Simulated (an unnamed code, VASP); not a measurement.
**MgSc2 in VASP and in the unnamed code**

```
Mg Sc
1.0
     3.38480    0.00000    0.00000
    -1.69240    2.93132    0.00000
     0.00000    0.00000    8.30914
Mg Sc
1 2
Direct
  0.00000 0.00000 0.00000
  0.33333 0.66667 0.65637
  0.66667 0.33333 0.34363
```

Alike in both runs: task single point; functional PBE; k mesh 6 × 6 × 2; occupations gaussian, width 0.1 eV; no spin polarisation.

|  | VASP | unnamed code |
| --- | --- | --- |
| version | VASP 6.6.1 | unnamed code |
| potentials or method | VASP PAW PBE potentials, release 64 (Mg, Sc_sv) | scalar-relativistic, plane waves, PAW |
| plane-wave cutoff (eV) | 520 | 420 |
| valence electrons in the cell | 24 | 32 |

|  | VASP | unnamed code | unnamed code less VASP |
| --- | --- | --- | --- |
| gap on the k mesh at the Fermi level (eV) | none | none | - |
| pressure (GPa) | -4.4 | -4.3 | +0.03 |
| largest component of the traceless stress (GPa) | 0.50 | 0.50 | +0.001 |
| rms of the force components (eV/Å) | 0.104 | 0.100 | -0.0040 |

Atom by atom the forces differ by 0.004 eV/Å (rms over components). A gap of «none» marks a metal or a gap that the smearing closes. The two sets of potentials don't hold the same shells in valence.

Caveats: the k mesh is coarse (spacing up to 0.38 Å⁻¹), so the values aren't converged.
